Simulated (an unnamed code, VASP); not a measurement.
## V: VASP beside the unnamed code

Aim: how closely do two programs agree when they are given the same cell, functional and k mesh? Of the first pair: The cell is taken from a series of runs on this material, whose earlier steps may have relaxed, scaled, displaced or heated it; both programs get it as it stands.

Calculated with the unnamed code; plane waves, with VASP 6.6.1 beside it; RPBE, PBEsol and PBE with D4.

## 1. Set-up

Symmetry: Im-3m, No. 229, cubic system. Conventional cell: a = 3.026 Å, b = 3.026 Å, c = 3.026 Å, α = 90.00°, β = 90.00°, γ = 90.00°. Nearest to V lie 8 V at 2.62 Å.

Structure file:

```xyz
1
Lattice="-1.5129 1.5129 1.5129 1.5129 -1.5129 1.5129 1.5129 1.5129 -1.5129" Properties=species:S:1:pos:R:3 pbc="T T T"
V     0.0000    0.0000    0.0000
```

## 2. VASP: relaxation of cell and atoms, RPBE

The relaxed volume is the usual yardstick between codes: in a stiff, nearly cubic crystal its relative difference is about their pressure difference at one cell divided by the bulk modulus.

Lines of VASP's logs that name or quote its potential files are left out.

File INCAR:

```
SYSTEM = V
PREC = Accurate
ENCUT = 500
EDIFF = 1E-07
NELM = 200
ISMEAR = -1
SIGMA = 0.05
LREAL = .FALSE.
ALGO = Normal
GGA = RP
NBANDS = 13
ISPIN = 2
MAGMOM = -0
LASPH = .TRUE.
LMAXMIX = 4
LORBIT = 11
LWAVE = .FALSE.
LCHARG = .FALSE.
ISIF = 3
IBRION = 2
NSW = 80
EDIFFG = -0.005
GGA_COMPAT = .FALSE.
NELMIN = 4
KPAR = 2
```

File POSCAR:

```
V
1.0
   -1.5129450000      1.5129450000      1.5129450000
    1.5129450000     -1.5129450000      1.5129450000
    1.5129450000      1.5129450000     -1.5129450000
V
1
Direct
    0.0000000000      0.0000000000      0.0000000000
```

File KPOINTS:

```
Automatic mesh
0
Gamma
15 15 15
0 0 0
```

PAW data sets: V_sv (PBE family, release 64).

Command:

```console
$ mpirun -np 2 vasp_std
```

Numbers of over 12 decimals in the logs are rounded to 6 here.

Log:

```text
[banner, memory and clock lines left out]
running    2 mpi-ranks, on    1 nodes
 distrk:  each k-point on    1 cores,    2 groups
 distr:  one band on    1 cores,    1 groups

 POSCAR found type information on POSCAR V
 POSCAR found :  1 types and       1 ions
|                                                                             |
|               ----> ADVICE to this user running VASP <----                  |
|                                                                             |
|     You enforced a specific xc type in the INCAR file but a different       |
|     [... a line on the potential file left out ...]
|     I HOPE YOU KNOW WHAT YOU ARE DOING!                                     |
|                                                                             |

 LDA part: xc-table for (Slater+PW92), standard interpolation
 POSCAR, INCAR and KPOINTS ok, starting setup
 FFT: planning ... GRIDC
 FFT: planning ... GRID_SOFT
 FFT: planning ... GRID
 WAVECAR not read
 entering main loop
       N       E                     dE             d eps       ncg     rms          rms(c)
DAV:   1     0.927918472293E+02    0.92792E+02   -0.68493E+03  6250   0.107E+03
DAV:   2    -0.855617361968E+01   -0.10135E+03   -0.97940E+02  6420   0.311E+02
DAV:   3    -0.989449302127E+01   -0.13383E+01   -0.13360E+01  6840   0.413E+01
DAV:   4    -0.990104645668E+01   -0.65534E-02   -0.65533E-02  6960   0.305E+00
DAV:   5    -0.990112097299E+01   -0.74516E-04   -0.74517E-04  6835   0.306E-01    0.172E+01
DAV:   6    -0.853623800813E+01    0.13649E+01   -0.26213E+00  6440   0.275E+01    0.140E+00
DAV:   7    -0.852377081807E+01    0.12467E-01   -0.31045E-02  6435   0.208E+00    0.920E-01
DAV:   8    -0.851700281156E+01    0.67680E-02   -0.45137E-03  6745   0.927E-01    0.844E-02
DAV:   9    -0.851707229679E+01   -0.69485E-04   -0.17112E-04  6530   0.180E-01    0.324E-02
DAV:  10    -0.851707552924E+01   -0.32325E-05   -0.16553E-05  6625   0.542E-02    0.913E-03
DAV:  11    -0.851707631488E+01   -0.78564E-06   -0.69937E-07  6805   0.137E-02    0.219E-03
DAV:  12    -0.851707679307E+01   -0.47819E-06   -0.42985E-08  3465   0.321E-03    0.705E-04
DAV:  13    -0.851707712878E+01   -0.33571E-06   -0.13524E-08  3170   0.162E-03    0.365E-04
DAV:  14    -0.851707714390E+01   -0.15119E-07   -0.15017E-09  3160   0.585E-04
   1 F= -.85170771E+01 E0= -.85101895E+01  d E =-.851708E+01  mag=     0.0000
 curvature:   0.00 expect dE= 0.000E+00 dE for cont linesearch  0.000E+00
 trial: gam= 0.00000 g(F)=  0.938E-62 g(S)=  0.772E-03 ort = 0.000E+00 (trialstep = 0.100E+01)
 search vector abs. value=  0.772E-03
 bond charge predicted
       N       E                     dE             d eps       ncg     rms          rms(c)
DAV:   1    -0.854340288764E+01   -0.26326E-01   -0.35739E-01  6240   0.989E+00    0.173E+00
DAV:   2    -0.851740169305E+01    0.26001E-01   -0.54534E-02  6260   0.394E+00    0.384E-01
DAV:   3    -0.851712573479E+01    0.27596E-03   -0.46455E-04  6490   0.309E-01    0.193E-01
DAV:   4    -0.851701722868E+01    0.10851E-03   -0.23527E-04  6480   0.181E-01    0.100E-02
DAV:   5    -0.851701671839E+01    0.51030E-06   -0.20972E-06  6710   0.170E-02    0.585E-03
DAV:   6    -0.851701520596E+01    0.15124E-05   -0.84676E-08  5070   0.376E-03    0.597E-04
DAV:   7    -0.851701538454E+01   -0.17858E-06   -0.30368E-09  3120   0.755E-04    0.136E-04
DAV:   8    -0.851701548041E+01   -0.95874E-07   -0.35233E-10  3120   0.248E-04
   2 F= -.85170155E+01 E0= -.85103124E+01  d E =0.616635E-04  mag=    -0.0000
 trial-energy change:    0.000062  1 .order    0.000067   -0.000772    0.000906
 step:   0.4649(harm=  0.4600)  dis= 0.00000  next Energy=    -8.517257 (dE=-0.180E-03)
 bond charge predicted
       N       E                     dE             d eps       ncg     rms          rms(c)
DAV:   1    -0.852480961636E+01   -0.77942E-02   -0.10333E-01  6240   0.534E+00    0.911E-01
DAV:   2    -0.851736263271E+01    0.74470E-02   -0.16025E-02  6260   0.210E+00    0.195E-01
DAV:   3    -0.851728040090E+01    0.82232E-04   -0.12532E-04  6460   0.160E-01    0.990E-02
DAV:   4    -0.851725584789E+01    0.24553E-04   -0.67621E-05  6490   0.977E-02    0.596E-03
DAV:   5    -0.851725704404E+01   -0.11962E-05   -0.67394E-07  6680   0.104E-02    0.279E-03
DAV:   6    -0.851725765811E+01   -0.61406E-06   -0.35131E-08  3490   0.281E-03    0.259E-04
DAV:   7    -0.851725755178E+01    0.10632E-06   -0.16299E-09  3120   0.570E-04    0.591E-05
DAV:   8    -0.851725750464E+01    0.47146E-07   -0.22069E-10  3120   0.212E-04
   3 F= -.85172575E+01 E0= -.85104555E+01  d E =-.180361E-03  mag=     0.0000
 curvature:  -0.23 expect dE=-0.114E-07 dE for cont linesearch -0.114E-07
 trial: gam= 0.00000 g(F)=  0.416E-61 g(S)=  0.494E-07 ort =-0.618E-05 (trialstep = 0.893E+00)
 search vector abs. value=  0.495E-07
 reached required accuracy - stopping structural energy minimisation
```

OUTCAR, selected parts (step 2):

```text
ion  position               nearest neighbor table
   1  0.000  0.000  0.000-

  LATTYP: Found a body centered cubic cell.
 ALAT       =     3.0258900000

 Subroutine GETGRP returns: Found 48 space group operations
 (whereof 48 operations were pure point group operations)

The static configuration has the point symmetry O_h .

 Found    120 irreducible k-points:

   k-points           NKPTS =    120   k-points in BZ     NKDIM =    120   number of bands    NBANDS=     13

   dimension x,y,z NGX =    20 NGY =   20 NGZ =   20
   dimension x,y,z NGXF=    40 NGYF=   40 NGZF=   40

   ENCUT  =  500.0 eV  36.75 Ry    6.06 a.u.   4.78  4.78  4.78*2*pi/ulx,y,z

   NELECT =      13.0000    total number of electrons

 k-points in reciprocal lattice and weights: Automatic mesh
   0.00000000  0.00000000  0.00000000       0.000
   0.06666667  0.00000000  0.00000000       0.004
   0.13333333  0.00000000  0.00000000       0.004
   0.20000000  0.00000000  0.00000000       0.004
   0.26666667  0.00000000  0.00000000       0.004
   0.33333333  0.00000000  0.00000000       0.004
   0.40000000  0.00000000  0.00000000       0.004
   0.46666667  0.00000000  0.00000000       0.004
   0.06666667  0.06666667  0.00000000       0.007
[...]
-0.46666667 -0.46666667  0.40000000       0.002
  -0.46666667  0.46666667  0.46666667       0.002

 average (electrostatic) potential at core
       1 -70.5644

 E-fermi :   9.5441

 spin component 1
 k-point     1 :       0.0000    0.0000    0.0000
  band No.  band energies     occupation
      1     -54.3513      1.00000
      2     -27.6194      1.00000
      3     -27.6194      1.00000
      4     -27.6194      1.00000
      5       2.9891      1.00000
      6       9.9488      0.00031
      7       9.9488      0.00031
      8       9.9488      0.00031
      9      11.9048      0.00000
     10      11.9048      0.00000
    ...

 k-point     2 :       0.0667    0.0000    0.0000
  band No.  band energies     occupation
      1     -54.3437      1.00000
      2     -27.6566      1.00000
      3     -27.6308      1.00000
      4     -27.6195      1.00000
      5       3.1647      1.00000
      6       9.8751      0.00133
      7       9.9325      0.00042
      8      10.0724      0.00003
      9      11.8208      0.00000
     10      11.9097      0.00000
    ...

 k-point     3 :       0.1333    0.0000    0.0000
  band No.  band energies     occupation
      1     -54.3221      1.00000
      2     -27.7615      1.00000
      3     -27.6631      1.00000
      4     -27.6202      1.00000
      5       3.6711      1.00000
      6       9.6719      0.07209
      7       9.8516      0.00213
      8      10.4320      0.00000
      9      11.6496      0.00000
     10      11.9279      0.00000
    ...

 k-point     4 :       0.2000    0.0000    0.0000
  band No.  band energies     occupation
    ...
      2     -27.9139      1.00000
      3     -27.7104      1.00000
      4     -27.6212      1.00000
      5       4.4399      1.00000
      6       9.3860      0.95935
      7       9.6665      0.07966
      8      10.9931      0.00000
      9      11.5574      0.00000
     10      11.9671      0.00000
     11      26.8393      0.00000
    ...

 k-point     5 :       0.2667    0.0000    0.0000
  band No.  band energies     occupation
    ...
      3     -27.7644      1.00000
      4     -27.6225      1.00000
      5       5.3224      1.00000
      6       9.0754      0.99992
      7       9.4937      0.73255
      8      11.6113      0.00000
      9      11.6936      0.00000
     10      12.0313      0.00000
     11      24.8104      0.00000
     12      27.5892      0.00000
    ...

 k-point     6 :       0.3333    0.0000    0.0000
  band No.  band energies     occupation
    ...
      2     -28.2478      1.00000
      3     -27.8156      1.00000
      4     -27.6237      1.00000
      5       6.0435      1.00000
      6       8.7938      1.00000
      7       9.6389      0.13048
      8      11.7450      0.00000
      9      12.1135      0.00000
     10      12.4363      0.00000
     11      22.6847      0.00000
    ...

  Total        0.0005843      0.0005843      0.0005843     -0.0000000      0.0000000      0.0000000
  in kB        0.0679095      0.0679095      0.0679095     -0.0000000      0.0000000      0.0000000
  external PRESSURE =       0.0679095 kB  Pullay stress =       0.0000000 kB

  energy-cutoff  :      500.00
  volume of cell :       13.78
      direct lattice vectors                 reciprocal lattice vectors
    -1.510467203  1.510467203  1.510467203     0.000000000  0.331023407  0.331023407
     1.510467203 -1.510467203  1.510467203     0.331023407  0.000000000  0.331023407
     1.510467203  1.510467203 -1.510467203     0.331023407  0.331023407  0.000000000

 POSITION                                       TOTAL-FORCE (eV/Angst)
 -----------------------------------------------------------------------------------
     -0.00000      0.00000      0.00000         0.000000      0.000000      0.000000
 -----------------------------------------------------------------------------------
    total drift:                                0.000000     -0.000000      0.000000

  FREE ENERGIE OF THE ION-ELECTRON SYSTEM (eV)
  ---------------------------------------------------
  free  energy   TOTEN  =        -8.5172575046 eV

  energy  without entropy=       -8.5036534940  energy(sigma->0) =       -8.51045550

 reached required accuracy - stopping structural energy minimisation

 total charge
# of ion       s       p       d       tot
------------------------------------------
    1        2.332   6.215   3.056  11.604

 magnetization (x)
# of ion       s       p       d       tot
------------------------------------------
    1        0.000   0.000   0.000   0.000

[... 1 further part left out ...]
```

CONTCAR:

```
V
   1.00000000000000
    -1.5104672025564352    1.5104672025564352    1.5104672025564352
     1.5104672025564352   -1.5104672025564352    1.5104672025564352
     1.5104672025564352    1.5104672025564352   -1.5104672025564352
  V
     1
Direct
     0.0000000000000000    0.0000000000000000    0.0000000000000000
```

This run allows spin, but its moments start at zero, where symmetry between the spins tends to hold them, although V can carry a moment. Its electron count is odd, so without a moment it is a metal by construction.

[end of part 1 of 3]

[Lines on the potential files, build, host, timing and source positions are cut from VASP's logs without a mark.]

[Logs are printed without paths, hosts, clocks, repeated set-up lines and the standing remarks that a program may print on its own settings, such as how far it seeks lower states.]

[Hosts, paths, dates, database ids (printed as entryN), source tags and the programs' standing remarks are cut or masked in the printed files.]

[VASP runs that did not converge can be left out without a line of their own.]
